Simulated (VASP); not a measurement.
# TaTi3 (Pm-3m) in VASP: a series of runs, part 2 of 2

VASP 6.6.1.

## (4) Relaxation of cell and atoms, LDA

INCAR

```
SYSTEM = TaTi3
PREC = Accurate
ENCUT = 600
EDIFF = 1E-6
ISMEAR = -1
SIGMA = 0.05
LREAL = .False.
LASPH = .True.
NELM = 60
ALGO = Normal
ISIF = 3
LWAVE = .False.
LCHARG = .False.
IBRION = 2
NSW = 80
EDIFFG = -0.01
```

KPOINTS

```
Automatic mesh
0
Gamma
  6 6 6
  0 0 0
```

POSCAR

```
TaTi3
1.0
    4.1330540000      0.0000000000      0.0000000000
    0.0000000000      4.1330540000      0.0000000000
    0.0000000000      0.0000000000      4.1330540000
Ti Ta
3 1
Direct
    0.0000000000      0.5000000000      0.5000000000
    0.5000000000      0.0000000000      0.5000000000
    0.5000000000      0.5000000000      0.0000000000
    0.0000000000      0.0000000000      0.0000000000
```

Potentials or basis: VASP PAW LDA potentials, release 64 (Ti_sv, Ta_pv).

The run is started by

```
cat potpaw_LDA.64/Ti_sv/POTCAR potpaw_LDA.64/Ta_pv/POTCAR > POTCAR
mpirun -np 1 vasp_std > vasp.out
```

OUTCAR:

```text
SYSTEM = TaTi3
   PREC = Accurate
   ENCUT = 600
   EDIFF = 1E-6
   ISMEAR = -1
   LREAL = .False.
   LASPH = .True.
   NELM = 60
   ISIF = 3
   IBRION = 2
   NSW = 80
   EDIFFG = -0.01

 ion  position               nearest neighbor table
   1  0.000  0.500  0.500-   4 2.92   4 2.92   4 2.92   4 2.92
   2  0.500  0.000  0.500-   4 2.92   4 2.92   4 2.92   4 2.92
   3  0.500  0.500  0.000-   4 2.92   4 2.92   4 2.92   4 2.92
   4  0.000  0.000  0.000-   1 2.92   2 2.92   3 2.92   1 2.92   2 2.92   1 2.92   3 2.92   1 2.92
                             2 2.92   3 2.92   2 2.92   3 2.92

  LATTYP: Found a simple cubic cell.
 ALAT       =     4.1330540000

  Lattice vectors:

 A1 = (   4.1330540000,   0.0000000000,   0.0000000000)
 A2 = (   0.0000000000,   4.1330540000,   0.0000000000)
 A3 = (   0.0000000000,   0.0000000000,   4.1330540000)

Analysis of symmetry for initial positions (statically):
=====================================================================
 Subroutine PRICEL returns:
 Original cell was already a primitive cell.

 Routine SETGRP: Setting up the symmetry group for a
 simple cubic supercell.

 Subroutine GETGRP returns: Found 48 space group operations
 (whereof 48 operations were pure point group operations)
 out of a pool of 48 trial point group operations.

The static configuration has the point symmetry O_h .

Analysis of symmetry for dynamics (positions and initial velocities):
=====================================================================
 Subroutine PRICEL returns:
 Original cell was already a primitive cell.

 Routine SETGRP: Setting up the symmetry group for a
 simple cubic supercell.

 Subroutine GETGRP returns: Found 48 space group operations
 (whereof 48 operations were pure point group operations)
 out of a pool of 48 trial point group operations.

The dynamic configuration has the point symmetry O_h .

 Subroutine INISYM returns: Found 48 space group operations
 (whereof 48 operations are pure point group operations),
 and found     1 'primitive' translations

----------------------------------------------------------------------------------------

                                     Primitive cell

  volume of cell :      70.6014

  direct lattice vectors                    reciprocal lattice vectors
     4.133054000  0.000000000  0.000000000     0.241951835  0.000000000  0.000000000
     0.000000000  4.133054000  0.000000000     0.000000000  0.241951835  0.000000000
     0.000000000  0.000000000  4.133054000     0.000000000  0.000000000  0.241951835

  length of vectors
     4.133054000  4.133054000  4.133054000     0.241951835  0.241951835  0.241951835

  position of ions in fractional coordinates (direct lattice)
     0.000000000  0.500000000  0.500000000
     0.500000000  0.000000000  0.500000000
     0.500000000  0.500000000  0.000000000
     0.000000000  0.000000000  0.000000000

  ion indices of the primitive-cell ions
   primitive index   ion index
                 1           1
                 2           2
                 3           3
                 4           4

----------------------------------------------------------------------------------------

 KPOINTS: Automatic mesh

Automatic generation of k-mesh.
 Grid dimensions read from file:
 generate k-points for:    6    6    6

 Generating k-lattice:

  Cartesian coordinates                     Fractional coordinates (reciprocal lattice)
     0.040325306  0.000000000  0.000000000     0.166666667  0.000000000  0.000000000
     0.000000000  0.040325306  0.000000000     0.000000000  0.166666667  0.000000000
     0.000000000  0.000000000  0.040325306     0.000000000  0.000000000  0.166666667

  Length of vectors
     0.040325306  0.040325306  0.040325306

  Shift w.r.t. Gamma in fractional coordinates (k-lattice)
     0.000000000  0.000000000  0.000000000

 Subroutine IBZKPT returns following result:
 ===========================================

 Found     20 irreducible k-points:

 Following reciprocal coordinates:
            Coordinates               Weight
  0.000000  0.000000  0.000000      1.000000
  0.166667  0.000000  0.000000      6.000000
  0.333333  0.000000  0.000000      6.000000
  0.500000  0.000000  0.000000      3.000000
  0.166667  0.166667  0.000000     12.000000
  0.333333  0.166667  0.000000     24.000000
[... 12 lines left out ...]
  0.500000  0.500000  0.333333      6.000000
  0.500000  0.500000  0.500000      1.000000
   k-points           NKPTS =     20   k-points in BZ     NKDIM =     20   number of bands    NBANDS=     28
   number of dos      NEDOS =    301   number of ions     NIONS =      4
   total plane-waves  NPLWV =  46656
   dimension x,y,z NGX =    36 NGY =   36 NGZ =   36
   dimension x,y,z NGXF=    72 NGYF=   72 NGZF=   72
   ions per type =               3   1
   NGX,Y,Z   is equivalent  to a cutoff of  14.48, 14.48, 14.48 a.u.
   NGXF,Y,Z  is equivalent  to a cutoff of  28.96, 28.96, 28.96 a.u.
 SYSTEM =  TaTi3
   PREC   = accura    normal or accurate (medium, high low for compatibility)
   ISTART =      0    job   : 0-new  1-cont  2-samecut
   ICHARG =      2    charge: 1-file 2-atom 10-const
   ISPIN  =      1    spin polarized calculation?
   LNONCOLLINEAR =      F non collinear calculations
   LSORBIT =      F    spin-orbit coupling
   LASPH  =      T    aspherical Exc in radial PAW
   ENCUT  =  600.0 eV  44.10 Ry    6.64 a.u.   8.25  8.25  8.25*2*pi/ulx,y,z
   NELM   =     60;   NELMIN=  2; NELMDL= -5     # of ELM steps
   EDIFF  = 0.1E-05   stopping-criterion for ELM
   LREAL  =      F    real-space projection
   EDIFFG = -.1E-01   stopping-criterion for IOM
   NSW    =     80    number of steps for IOM
   IBRION =      2    ionic relax: 0-MD 1-quasi-New 2-CG
   NFREE  =      1    steps in history (QN), initial steepest desc. (CG)
   ISIF   =      3    stress and relaxation
   ISYM   =      2    0-nonsym 1-usesym 2-fastsym
   POTIM  = 0.5000    time-step for ionic-motion
   TEBEG  =    0.0;   TEEND  =   0.0 temperature during run
   PSTRESS=    0.0 pullay stress
   NELECT =      47.0000    total number of electrons
   NUPDOWN=      -1.0000    fix difference up-down
   EMIN   =  10.00;   EMAX   =-10.00  energy-range for DOS
   EFERMI =   0.00;   METHOD = LEGACY
   ISMEAR =    -1;   SIGMA  =   0.05  broadening in eV -4-tet -1-fermi 0-gaus
   EFERMI_NEDOS =   21; number of points for ismear=-14 and -15
   IALGO  =     38    algorithm
   IMIX   =      4    mixing-type and parameters
     AMIX     =   0.40;   BMIX     =  1.00
     AMIX_MAG =   1.60;   BMIX_MAG =  1.00
  volume/ion in A,a.u.               =      17.65       119.11
  Fermi-wavevector in a.u.,A,eV,Ry     =   1.429452  2.701273 27.801250  2.043334
  Thomas-Fermi vector in A             =   2.549404
   LORBIT       =      0    0 simple, 1 ext, 2 COOP (PROOUT), +10 PAW based schemes
   GGA     = CA    functional components
   LHFCALC =     F    Hartree Fock is set to
   AEXX    =    0.0000 exact exchange contribution
   IVDW    =     0    specifies the selected vdW correction
   LEPSILON=     F    determine dielectric tensor
   LRPA    =     F    only Hartree local field effects (RPA)
 conjugate gradient relaxation of ions
 non-spin polarized calculation
  energy-cutoff  :      600.00
  volume of cell :       70.60
 maximum number of plane-waves:      2376
 NGX is ok and might be reduce to    36
   NGX = 17   NGY = 17   NGZ = 17

--------------------------------------- Ionic step        1  -------------------------------------------

 number of electron      47.0000007 magnetization

 Free energy of the ion-electron system (eV)
  ---------------------------------------------------
  ext. energy  EPLUGINS =         0.00000000
  ---------------------------------------------------
  free energy    TOTEN  =       -37.97998691 eV

  energy without entropy =      -37.93256453  energy(sigma->0) =      -37.95627572

------------------------ aborting loop because EDIFF is reached ----------------------------------------

  FORCE on cell =-STRESS in cart. coord.  units (eV):
  Direction    XX          YY          ZZ          XY          YZ          ZX
  --------------------------------------------------------------------------------------
  -------------------------------------------------------------------------------------
  Total       -4.2128832     -4.2128832     -4.2128832     -0.0000000      0.0000000     -0.0000000
  in kB      -95.6041549    -95.6041549    -95.6041549     -0.0000000      0.0000000     -0.0000000
  external PRESSURE =     -95.6041549 kB  Pullay stress =       0.0000000 kB
[... 99 lines left out ...]
  energy  without entropy=      -38.0989455513  energy(sigma->0) =      -38.12023519

--------------------------------------- Ionic step        4  -------------------------------------------

 number of electron      47.0000000 magnetization

 Free energy of the ion-electron system (eV)
  ---------------------------------------------------
  ext. energy  EPLUGINS =         0.00000000
  ---------------------------------------------------
  free energy    TOTEN  =       -38.14157116 eV

  energy without entropy =      -38.09903545  energy(sigma->0) =      -38.12030330

 E-fermi :   8.1555     XC(G=0): -12.3958

 val. band max:        8.1086944261   @ k =   0.5000   0.3333   0.3333
 cond. band min:       8.2205503584   @ k =   0.5000   0.5000   0.1667
 fundamental gap:      0.1118559323
 Fermi energy:         8.1555022360

 k-point     1 :       0.0000    0.0000    0.0000
  band No.  band energies     occupation
      1     -47.7699      2.00000
      2     -47.6059      2.00000
      3     -47.6059      2.00000
      4     -25.6584      2.00000
      5     -25.6584      2.00000
      6     -25.6584      2.00000
[... 640 lines left out ...]
  FREE ENERGIE OF THE ION-ELECTRON SYSTEM (eV)
  ---------------------------------------------------
  free  energy   TOTEN  =       -38.1415711587 eV

  energy  without entropy=      -38.0990354504  energy(sigma->0) =      -38.12030330

 reached required accuracy - stopping structural energy minimisation
```

OSZICAR:

```text
N       E                     dE             d eps       ncg     rms          rms(c)
DAV:   1     0.605710371330E+03    0.60571E+03   -0.26469E+04  1128   0.216E+03
[... 45 lines left out ...]
DAV:   2    -0.381418351409E+02    0.92339E-03   -0.86240E-03  1680   0.872E-01    0.105E-01
DAV:   3    -0.381416063851E+02    0.22876E-03   -0.27824E-03  1464   0.344E-01    0.689E-02
DAV:   4    -0.381415354373E+02    0.70948E-04   -0.60894E-04  1628   0.189E-01    0.235E-02
DAV:   5    -0.381415533343E+02   -0.17897E-04   -0.98114E-05  1616   0.586E-02    0.137E-02
DAV:   6    -0.381415697743E+02   -0.16440E-04   -0.36444E-05  1604   0.278E-02    0.979E-03
DAV:   7    -0.381415710264E+02   -0.12521E-05   -0.89189E-06  1424   0.231E-02    0.859E-04
DAV:   8    -0.381415711587E+02   -0.13231E-06   -0.54936E-07   676   0.525E-03
   4 F= -.38141571E+02 E0= -.38120303E+02  d E =-.161584E+00
```

Run time: 61 s. Hardware: 1 thread of Intel Xeon 6975P-C (Granite Rapids), shared host; peak memory 0.2 GiB.

Results:

- Free energy: -38.1416 eV
- Relaxed volume: 16.37 Å³/atom
- Relaxed cell: a = 4.030 Å, b = 4.030 Å, c = 4.030 Å, α = 90.00°, β = 90.00°, γ = 90.00°
- Space group after relaxing (to 0.05 Å): Pm-3m (No. 221)
- Energy gained by relaxing: 40.4 meV/atom
- Ionic steps: 4
- Pressure after relaxing: 0.0 GPa
- Band gap on the k mesh: none (metal or under the smearing width)

The path:
| step | energy change (eV) | largest force (eV/Å) | pressure (GPa) | volume (Å³) |
| --- | --- | --- | --- | --- |
| 1 | 0.0000 | 0.0000 | -9.56 | 70.60 |
| 2 | 0.0424 | 0.0000 | 13.53 | 60.38 |
| 3 | -0.1615 | 0.0000 | -0.20 | 65.57 |
| 4 | -0.1616 | 0.0000 | 0.03 | 65.47 |

Final structure:
```
Ti Ta
1.0
     4.03046    0.00000    0.00000
     0.00000    4.03046    0.00000
     0.00000    0.00000    4.03046
Ti Ta
3 1
Direct
  0.00000 0.50000 0.50000
  0.50000 0.00000 0.50000
  0.50000 0.50000 0.00000
  0.00000 0.00000 0.00000
```

The run has no spin-orbit coupling, so splittings on Ta are missing.

## (5) The runs side by side

```tsv
level	potentials or basis	gap on the mesh (eV)	pressure (GPa)	relaxed volume (Å³/atom)
PBEsol	VASP PAW PBE potentials, release 64 (Ti_sv, Ta_pv)	none	0.0	16.92
PBEsol+D3(BJ)	VASP PAW PBE potentials, release 64 (Ti_sv, Ta_pv)	none	0.0	16.16
LDA	VASP PAW LDA potentials, release 64 (Ti_sv, Ta_pv)	none	0.0	16.37
```

Alike in all rows: task relaxation of cell and atoms; no spin polarisation; cell relaxed; k mesh 6 × 6 × 6; cutoff (eV) 600; smearing fermi-dirac 0.05 eV.

Caveats: the PAW data sets were made with another functional, which shifts forces and pressure a little (some runs); pairwise dispersion overbinds metals, which lowers pressure and volume (some runs).

Absolute energies hang on the potentials; compare differences alone.
